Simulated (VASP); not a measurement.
# Hf7CuO15 (a cell with a defect) in VASP: a series of runs

Hf7CuO15 (a cell with a defect) is run at these levels: PBE, LDA; tasks: single point.

Everything below comes from runs of VASP 6.6.1. Logs are shortened: lines on timing, memory, paths and dates and some standing lists are left out, and cuts for length are marked.

**1. The cell of the first run**

The cell holds a defect, 23 atoms: a = 7.192 Å, b = 7.352 Å, c = 7.330 Å, α = 58.66°, β = 60.82°, γ = 60.52°.

**2. Single point, PBE**

INCAR

```
PREC = Accurate ; ENCUT = 520
EDIFF = 1E-6 ; ISMEAR = -1
SIGMA = 0.01 ; LREAL = False
LASPH = True ; NELM = 120
ALGO = Normal ; ISIF = 2
LWAVE = False ; LCHARG = False
GGA = PE ; NELECT = 170.0
NBANDS = 102 ; GGA_COMPAT = False
```

KPOINTS

```
regular mesh
0
Gamma
  1 1 1
```

POSCAR

```
Hf7CuO15
1.0
    0.0000000000      5.0697034780      5.1017273329
    5.2943205230      0.0000000000      5.1017273329
    5.2943205230      5.0697034780      0.0000000000
Hf Cu O
7 1 15
Direct
    0.2197021610      0.0070081794      0.0319130546
    0.2525194245      0.4925268825      0.9912846681
    0.7499815625      0.9879863181      0.5002587501
    0.2239032707      0.0132530157      0.5069596661
    0.7222596596      0.5026160903     -0.0060951627
    0.2541896901      0.4876703459      0.4692757262
    0.7459085865      1.0219899292      0.9570511177
    0.6888021210      0.5137213598      0.5780638893
    0.0382077104      0.3582754252      0.0250308695
    0.5548728983      0.8214474920      0.5317838865
    0.4023109811      0.5027264057      0.6463303923
    0.8926708316      1.0017367477      0.1543202185
    0.1770087095      0.3470104695      0.3320699066
    0.6734353773      0.8414405703      0.8578097034
    0.3473253665      0.6620474559      0.1168534054
    0.8332172814      0.1883332484      0.6161531212
    0.0944178739      0.8622231365      0.4318485003
    0.5907196103      0.3487855506      0.9476335485
    0.4113857464      0.0334921312      0.1539093459
    0.9029665481      0.5337251340      0.6449044833
    0.2810156781      0.1404101988      0.6958000502
    0.0779479889      0.8145784977      0.8548254812
    0.6027117717      0.3127763636      0.3368172040
```

Potentials or basis: VASP PAW PBE potentials, release 64 (Hf_pv, Cu, O).

On the command line:

```bash
$ cat potpaw_PBE.64/Hf_pv/POTCAR potpaw_PBE.64/Cu/POTCAR potpaw_PBE.64/O/POTCAR > POTCAR
$ mpirun -np 1 vasp_gam > vasp.out
```

OUTCAR:

```text
PREC = Accurate
   ENCUT = 520
   EDIFF = 1E-6
   ISMEAR = -1
   LREAL = False
   LASPH = True
   NELM = 120
   ISIF = 2
   GGA = PE
   NELECT = 170.0

 ion  position               nearest neighbor table
   1  0.220  0.007  0.032-  21 2.02  15 2.07  12 2.08  19 2.09   9 2.23  17 2.38  14 2.72   3 3.45
                             6 3.47   4 3.52   2 3.54   7 3.60   5 3.64   7 3.65   5 3.71   6 3.78
   2  0.253  0.493  0.991-  22 2.00  13 2.04  18 2.05   9 2.07  11 2.19  15 2.35  19 2.73   8 3.13
                             5 3.43   6 3.49   1 3.54   7 3.55   4 3.58   4 3.62   5 3.77   7 3.80
   3  0.750  0.988  0.500-  23 2.01  17 2.06  14 2.14  10 2.15  12 2.19  16 2.43  20 2.71  21 2.81
                             1 3.45   7 3.47   5 3.53   4 3.53   6 3.65   4 3.67   5 3.67   6 3.70
   4  0.224  0.013  0.507-  13 2.03  10 2.13  17 2.13  22 2.18  19 2.22  21 2.29  16 2.35   7 3.41
                             6 3.46   1 3.52   3 3.53   2 3.58   2 3.62   3 3.67   1 3.81
   5  0.722  0.503  0.994-  18 2.01  14 2.05   9 2.05  23 2.10  20 2.17  15 2.25   8 3.13   2 3.43
                             6 3.47   3 3.53   7 3.60   1 3.64   3 3.67   1 3.71   2 3.77   7 3.77
   6  0.254  0.488  0.469-  11 2.11  15 2.12  13 2.14  20 2.14  23 2.15  21 2.18  17 2.32   4 3.46
                             5 3.47   1 3.47   2 3.49   3 3.65   3 3.70   1 3.78   2 3.84
   7  0.746  0.022  0.957-  16 2.04  18 2.07  12 2.08  19 2.10  22 2.11  14 2.15   8 3.19   4 3.41
                             3 3.47   2 3.55   5 3.60   1 3.60   1 3.65   5 3.77   2 3.80   3 3.87
   8  0.689  0.514  0.578-  10 1.88  11 1.90  20 1.92  16 2.01  18 2.21   2 3.13   5 3.13   7 3.19

   9  0.038  0.358  0.025-   5 2.05   2 2.07   1 2.23
  10  0.555  0.821  0.532-   8 1.88   4 2.13   3 2.15
  11  0.402  0.503  0.646-   8 1.90   6 2.11   2 2.19
  12  0.893  0.002  0.154-   1 2.08   7 2.08   3 2.19
  13  0.177  0.347  0.332-   4 2.03   2 2.04   6 2.14
  14  0.673  0.841  0.858-   5 2.05   3 2.14   7 2.15   1 2.72
  15  0.347  0.662  0.117-   1 2.07   6 2.12   5 2.25   2 2.35
  16  0.833  0.188  0.616-   8 2.01   7 2.04   4 2.35   3 2.43
  17  0.094  0.862  0.432-   3 2.06   4 2.13   6 2.32   1 2.38
  18  0.591  0.349  0.948-   5 2.01   2 2.05   7 2.07   8 2.21
  19  0.411  0.033  0.154-   1 2.09   7 2.10   4 2.22   2 2.73
  20  0.903  0.534  0.645-   8 1.92   6 2.14   5 2.17   3 2.71
  21  0.281  0.140  0.696-   1 2.02   6 2.18   4 2.29   3 2.81
  22  0.078  0.815  0.855-   2 2.00   7 2.11   4 2.18
  23  0.603  0.313  0.337-   3 2.01   5 2.10   6 2.15

  LATTYP: Found a face centered orthorhombic cell.
 ALAT       =    10.1394069560
 B/A-ratio  =     1.0063167116
 C/A-ratio  =     1.0443057559

  Lattice vectors:

 A1 = (  -5.2943205230,   0.0000000000,  -5.1017273329)
 A2 = (  -5.2943205230,   5.0697034780,   0.0000000000)
 A3 = (   0.0000000000,   5.0697034780,  -5.1017273329)

Analysis of symmetry for initial positions (statically):
=====================================================================
 Subroutine PRICEL returns:
 Original cell was already a primitive cell.

 Routine SETGRP: Setting up the symmetry group for a
 face centered orthorhombic supercell.
[... 153 lines left out ...]
   EFERMI_NEDOS =   21; number of points for ismear=-14 and -15
   IALGO  =     38    algorithm
   IMIX   =      4    mixing-type and parameters
     AMIX     =   0.40;   BMIX     =  1.00
     AMIX_MAG =   1.60;   BMIX_MAG =  1.00
  volume/ion in A,a.u.               =      11.91        80.35
  Fermi-wavevector in a.u.,A,eV,Ry     =   1.396511  2.639024 26.534679  1.950244
  Thomas-Fermi vector in A             =   2.519858
   LORBIT       =      0    0 simple, 1 ext, 2 COOP (PROOUT), +10 PAW based schemes
   GGA     = PE    functional components
   LHFCALC =     F    Hartree Fock is set to
   AEXX    =    0.0000 exact exchange contribution
   IVDW    =     0    specifies the selected vdW correction
   LEPSILON=     F    determine dielectric tensor
   LRPA    =     F    only Hartree local field effects (RPA)
 non-spin polarized calculation
  energy-cutoff  :      520.00
  volume of cell :      273.87
 maximum number of plane-waves:      3694
 NGX is ok and might be reduce to    54
   NGX = 27   NGY = 27   NGZ = 27

 number of electron     170.0000005 magnetization

 Free energy of the ion-electron system (eV)
  ---------------------------------------------------
  ext. energy  EPLUGINS =         0.00000000
  ---------------------------------------------------
  free energy    TOTEN  =      -222.92010876 eV

  energy without entropy =     -222.92010876  energy(sigma->0) =     -222.92010876

 E-fermi :   3.2281     XC(G=0): -11.1519

 val. band max:        2.9087815067   @ k =   0.0000   0.0000   0.0000
 cond. band min:       3.5537869557   @ k =   0.0000   0.0000   0.0000
 fundamental gap:      0.6450054490
 Fermi energy:         3.2281226754

 k-point     1 :       0.0000    0.0000    0.0000
  band No.  band energies     occupation
      1     -26.7641      2.00000
      2     -26.7293      2.00000
      3     -26.7115      2.00000
      4     -26.6730      2.00000
      5     -26.6446      2.00000
      6     -26.6243      2.00000
[... 89 lines left out ...]
     96       8.4540      0.00000
     97       8.5390      0.00000
 [bands above 97 left out]

------------------------ aborting loop because EDIFF is reached ----------------------------------------

  FORCE on cell =-STRESS in cart. coord.  units (eV):
  Direction    XX          YY          ZZ          XY          YZ          ZX
  --------------------------------------------------------------------------------------
  -------------------------------------------------------------------------------------
  Total      -10.0154218     -9.1925146     -9.5696867      1.5684889      0.5090664     -1.4237186
  in kB      -58.5921989    -53.7780291    -55.9845605      9.1759701      2.9781389     -8.3290352
  external PRESSURE =     -56.1182628 kB  Pullay stress =       0.0000000 kB

 VOLUME and BASIS-vectors are now :
 -----------------------------------------------------------------------------
  energy-cutoff  :      520.00
  volume of cell :      273.87
      direct lattice vectors                 reciprocal lattice vectors
     0.000000000  5.069703478  5.101727333    -0.094440825  0.098625098  0.098006022
     5.294320523  0.000000000  5.101727333     0.094440825 -0.098625098  0.098006022
     5.294320523  5.069703478  0.000000000     0.094440825  0.098625098 -0.098006022

 POSITION                                       TOTAL-FORCE (eV/Angst)
 -----------------------------------------------------------------------------------
      0.20606      1.27561      1.15661        -0.145942     -0.079130      0.357628
      7.85577      6.30572      3.80102        -0.086550      0.012974      0.110426
      7.87925      6.33835      8.86664        -0.065263     -0.128670      0.155677
      2.75417      3.70526      1.20991         0.023198     -0.383528      0.299189
      7.92306      8.70045      6.24898        -0.220095     -0.187613     -0.158768
      5.06638      3.66776      3.78477         0.128705     -0.213487      0.212414
[... 15 lines left out ...]
      8.83836      4.72888      4.55343        -0.071152      0.041224     -0.031673
      3.43916      4.76313      4.67057        -0.119419      0.002097      0.009031
 -----------------------------------------------------------------------------------
    total drift:                               -0.000480     -0.001428     -0.000386

  FREE ENERGIE OF THE ION-ELECTRON SYSTEM (eV)
  ---------------------------------------------------
  free  energy   TOTEN  =      -222.9201087639 eV

  energy  without entropy=     -222.9201087639  energy(sigma->0) =     -222.92010876
```

Run time: 2.3 min. Hardware: 1 thread of Intel Xeon (Emerald Rapids), shared host; peak memory 0.41 GiB.

Results:

```
Free energy   : -222.9201 eV
Largest force : 0.538 eV/Å
```

Forces in eV/Å, atoms in the order of the input:
```
Hf  -0.146 -0.079  0.358
Hf  -0.087  0.013  0.110
Hf  -0.065 -0.129  0.156
Hf   0.023 -0.384  0.299
Hf  -0.220 -0.188 -0.159
Hf   0.129 -0.213  0.212
Hf  -0.002 -0.429  0.324
Cu  -0.018 -0.053 -0.010
O    0.270 -0.163  0.078
O    0.344  0.005  0.016
O   -0.068  0.109 -0.282
O    0.072  0.105 -0.063
O   -0.319  0.325 -0.143
O    0.025  0.282  0.012
O   -0.011  0.151 -0.103
O   -0.057  0.295 -0.198
O    0.066  0.119 -0.243
O    0.160  0.101  0.051
O   -0.022 -0.110 -0.205
O    0.010  0.075 -0.005
O    0.107  0.124 -0.183
O   -0.071  0.041 -0.032
O   -0.119  0.002  0.009
```

Caveat: the k points lie up to 1.06 Å⁻¹ apart, too coarse for converged energies, forces and pressures; the cell carries a net charge on a neutralising background, which shifts energy and pressure; the cell is charged against a uniform background, so pressure and absolute levels hang on convention; spin-orbit coupling is left out, which moves the levels of the heavy elements.

**3. Single point, LDA**

INCAR

```
SYSTEM = Hf7CuO15
PREC     = Accurate       ! precision mode
ENCUT    = 520            ! plane-wave cutoff, eV
EDIFF    = 1E-6           ! SCF threshold, eV
ISMEAR   = -1             ! smearing method
SIGMA    = 0.01           ! smearing width, eV
LREAL    = .False.        ! projectors in reciprocal space
LASPH    = .True.         ! aspherical terms in the spheres
NELM     = 120            ! most SCF steps
ALGO     = Normal         ! electronic algorithm
ISIF     = 2              ! what is computed and relaxed
LWAVE    = .False.        ! write WAVECAR
LCHARG   = .False.        ! write CHGCAR
NELECT   = 170.0        
NBANDS   = 102            ! bands
GGA_COMPAT= .False.
```

KPOINTS

```
Automatic mesh
0
Gamma
  1 1 1
  0.25 0.25 0.25
```

POSCAR is that of step 2.

Potentials or basis: VASP PAW LDA potentials, release 64 (Hf_pv, Cu, O).

On the command line:

```bash
$ cat potpaw_LDA.64/Hf_pv/POTCAR potpaw_LDA.64/Cu/POTCAR potpaw_LDA.64/O/POTCAR > POTCAR
$ mpirun -np 1 vasp_std > vasp.out
```

It took 4.6 min on 1 thread of Intel Xeon 8481C, shared host; peak memory 0.37 GiB.

The run converged. Its results:

| Property | Result |
| --- | --- |
| Free energy | -243.1716 eV |
| Largest force | 0.452 eV/Å |

Forces on the atoms (eV/Å):
```
Hf   0.043  0.137  0.031
Hf  -0.186  0.147  0.020
Hf  -0.209 -0.138 -0.020
Hf   0.019 -0.218  0.236
Hf  -0.276 -0.181 -0.308
Hf  -0.126 -0.010 -0.088
Hf   0.095 -0.348  0.215
Cu   0.239  0.178 -0.257
O    0.035 -0.202  0.136
O    0.224  0.011 -0.001
O    0.031  0.114 -0.093
O    0.041  0.043  0.142
O   -0.291  0.309 -0.010
O   -0.067  0.228  0.081
O    0.083  0.051 -0.022
O    0.121  0.301 -0.084
O    0.124 -0.097 -0.024
O    0.112  0.041  0.112
O   -0.055 -0.277 -0.114
O    0.099 -0.130  0.001
O    0.059  0.080 -0.110
O   -0.063 -0.001  0.097
O   -0.052 -0.040  0.058
```

Levels at points of the mesh, in eV from the Fermi level:
```
           k point  band 82  band 83  band 84  band 85  band 86  band 87  band 88  band 89
(0.25, 0.25, 0.25)    -0.74    -0.60    -0.49    -0.32     0.37     3.48     3.90     4.16
```

Caveat: the cell carries a net charge on a neutralising background, which shifts energy and pressure; the cell is charged against a uniform background, so pressure and absolute levels hang on convention; spin-orbit coupling is left out, which moves the levels of the heavy elements.

**4. Single point, PBE**

INCAR

```
  ALGO = Normal
  EDIFF = 1E-6
  ENCUT = 520
  GGA = PE
  GGA_COMPAT = F
  ISIF = 2
  ISMEAR = -1
  LASPH = T
  LCHARG = F
  LREAL = F
  LWAVE = F
  NBANDS = 102
  NELECT = 172.0
  NELM = 120
  PREC = Accurate
  SIGMA = 0.01
```

KPOINTS

```
k-points
0
Gamma
  1 1 1
```

POSCAR

```
Hf7CuO15
1.0
    0.0000000000      5.0697034780      5.1017273329
    5.2943205230      0.0000000000      5.1017273329
    5.2943205230      5.0697034780      0.0000000000
Hf Cu O
7 1 15
Direct
    0.2414634232      0.0205709609      0.0195831177
    0.2611915506      0.4798335007      0.9927038359
    0.7805894375      0.9702552748      0.4849565971
    0.2320757094      0.0238195764      0.4987048874
    0.7196663747      0.5214091297     -0.0073706009
    0.2479871454      0.4898508675      0.4755290346
    0.7593114086      1.0390432929      0.9323914796
    0.6888423842      0.5194252735      0.5275453065
    0.0122871918      0.3349916523      0.0774216393
    0.5500406956      0.8295248423      0.5222815686
    0.3670704096      0.4037491336      0.7188449155
    0.9093407258      0.9792236334      0.1510211178
    0.1576039470      0.3684513861      0.3349867377
    0.6264267496      0.8799994579      0.8613100611
    0.3527984025      0.6661665253      0.1087464758
    0.8504188241      0.1669405345      0.5901726062
    0.1364153002      0.8595018143      0.4025543114
    0.6172829718      0.3694260280      0.9143764594
    0.4201602993      0.0733964058      0.1409375040
    0.9142862654      0.5857225307      0.6654052274
    0.2030202800      0.1462924606      0.7173821899
    0.0713141219      0.7908336250      0.8485170925
    0.5814066136      0.2864358754      0.3475855218
```

Potentials or basis: VASP PAW PBE potentials, release 64 (Hf_pv, Cu, O).

On the command line:

```bash
$ cat potpaw_PBE.64/Hf_pv/POTCAR potpaw_PBE.64/Cu/POTCAR potpaw_PBE.64/O/POTCAR > POTCAR
$ mpirun -np 1 vasp_gam > vasp.out
```

It took 2 min on 1 thread of Intel Xeon 8481C, shared host; peak memory 0.39 GiB.

Results (log left out):

| Property | Result |
| --- | --- |
| Free energy | -215.3165 eV |
| Largest force | 0.396 eV/Å |

Forces in eV/Å, atoms in the order of the input:
```
Hf   0.091  0.062  0.287
Hf  -0.055  0.026 -0.006
Hf   0.034  0.036  0.250
Hf  -0.139 -0.145  0.341
Hf  -0.235 -0.092 -0.215
Hf  -0.157 -0.056 -0.004
Hf  -0.026 -0.203  0.309
Cu   0.034  0.088 -0.105
O    0.162 -0.004  0.123
O    0.219 -0.135  0.012
O    0.061 -0.204 -0.210
O    0.121 -0.064 -0.156
O   -0.155  0.267  0.190
O   -0.002  0.189 -0.034
O   -0.024  0.049 -0.035
O    0.059  0.120 -0.222
O   -0.019 -0.076 -0.145
O    0.110  0.082  0.015
O   -0.009 -0.120 -0.205
O    0.063  0.061  0.058
O   -0.102  0.144 -0.321
O   -0.044  0.080 -0.072
O    0.015 -0.105  0.145
```

Levels at points of the mesh, in eV from the Fermi level:
| k point | band 84 | band 85 | band 86 | band 87 | band 88 | band 89 |
| --- | --- | --- | --- | --- | --- | --- |
| (0.00, 0.00, 0.00) | -0.84 | -0.83 | -0.30 | 1.32 | 2.50 | 2.76 |

Caveat: the k points lie up to 1.06 Å⁻¹ apart, too coarse for converged energies, forces and pressures; the cell carries a net charge on a neutralising background, which shifts energy and pressure; the cell is charged against a uniform background, so pressure and absolute levels hang on convention; spin-orbit coupling is left out, which moves the levels of the heavy elements.
